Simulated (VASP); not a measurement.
# CaC2 in VASP 6.6.1, single-point calculation

INCAR

```
NELM = 120
LREAL = Auto
ISMEAR = -1
LWAVE = .FALSE.
LCHARG = .FALSE.
SIGMA = 0.02
EDIFF = 1E-7
GGA = PE
PREC = Accurate
NSW = 0
LASPH = .TRUE.
IBRION = -1
NBANDS = 16
ENCUT = 520
ISIF = 2
```

KPOINTS

```
KPOINTS created by Atomic Simulation Environment
0
Gamma
10 10 10
0 0 0
```

POSCAR

```
Ca C
 1.0000000000000000
    -1.9332544021717313    1.9332544021717313    3.1964262265061998
     1.9332544021717313   -1.9332544021717313    3.1964262265061998
     1.9332544021717313    1.9332544021717313   -3.1964262265061998
 Ca  C
   1   2
Cartesian
  0.0000000000000000 -0.0000000000000000  0.0000000000000000
 -0.0000000000000001  0.0000000000000001  3.8223617911117507
 -0.0000000000000000  0.0000000000000000  2.5704906619006485
```

The recommended PBE PAW datasets give the neutral cell 18 valence electrons.

Command

```
mpirun -np 1 vasp_std
```

Question: Predict the outcome of this run.

Answer: It converged. Results: gap between bands v and c on the k mesh 1.33 eV; least direct gap on the k mesh 2.37 eV; pressure 1.7 GPa; largest force 0.77 eV/Å. Band v is the last that the valence electrons fill when counted band by band, and c is the next.

OSZICAR

```
N       E                     dE             d eps       ncg     rms          rms(c)
DAV:   1     0.115081649737E+03    0.11508E+03   -0.88659E+03  3264   0.107E+03
DAV:   2    -0.171854827865E+02   -0.13227E+03   -0.12715E+03  4152   0.265E+02
DAV:   3    -0.227872761634E+02   -0.56018E+01   -0.55812E+01  4376   0.541E+01
DAV:   4    -0.230109075839E+02   -0.22363E+00   -0.22355E+00  5048   0.897E+00
DAV:   5    -0.230127201007E+02   -0.18125E-02   -0.18124E-02  4344   0.828E-01    0.904E+00
DAV:   6    -0.205105193421E+02    0.25022E+01   -0.51965E+00  3784   0.118E+01    0.433E+00
DAV:   7    -0.203186930968E+02    0.19183E+00   -0.15800E+00  4736   0.623E+00    0.181E+00
DAV:   8    -0.203319632625E+02   -0.13270E-01   -0.25831E-01  4160   0.309E+00    0.514E-01
DAV:   9    -0.203219834441E+02    0.99798E-02   -0.42780E-02  4160   0.118E+00    0.144E-01
DAV:  10    -0.203227947398E+02   -0.81130E-03   -0.59008E-03  5112   0.438E-01    0.843E-02
DAV:  11    -0.203229686640E+02   -0.17392E-03   -0.28538E-04  4680   0.111E-01    0.583E-02
DAV:  12    -0.203228815576E+02    0.87106E-04   -0.37615E-04  4192   0.126E-01    0.772E-03
DAV:  13    -0.203228847139E+02   -0.31563E-05   -0.27531E-05  4432   0.356E-02    0.574E-03
DAV:  14    -0.203228843886E+02    0.32526E-06   -0.89319E-07  4648   0.709E-03    0.359E-03
DAV:  15    -0.203228837812E+02    0.60741E-06   -0.63662E-07  4008   0.509E-03    0.276E-04
DAV:  16    -0.203228838242E+02   -0.42981E-07   -0.40351E-08  2008   0.144E-03
   1 F= -.20322884E+02 E0= -.20322884E+02  d E =-.579670E-12
```

On sound settings PBE gives a gap of 1.33 eV on its mesh and a pressure of 1.7 GPa for the intended cell.

The VASP run behind this (3 atoms in its input) took 2.2 min on one MPI rank of Intel Xeon Platinum 8488C. The host was shared with other jobs, which can slow a run.
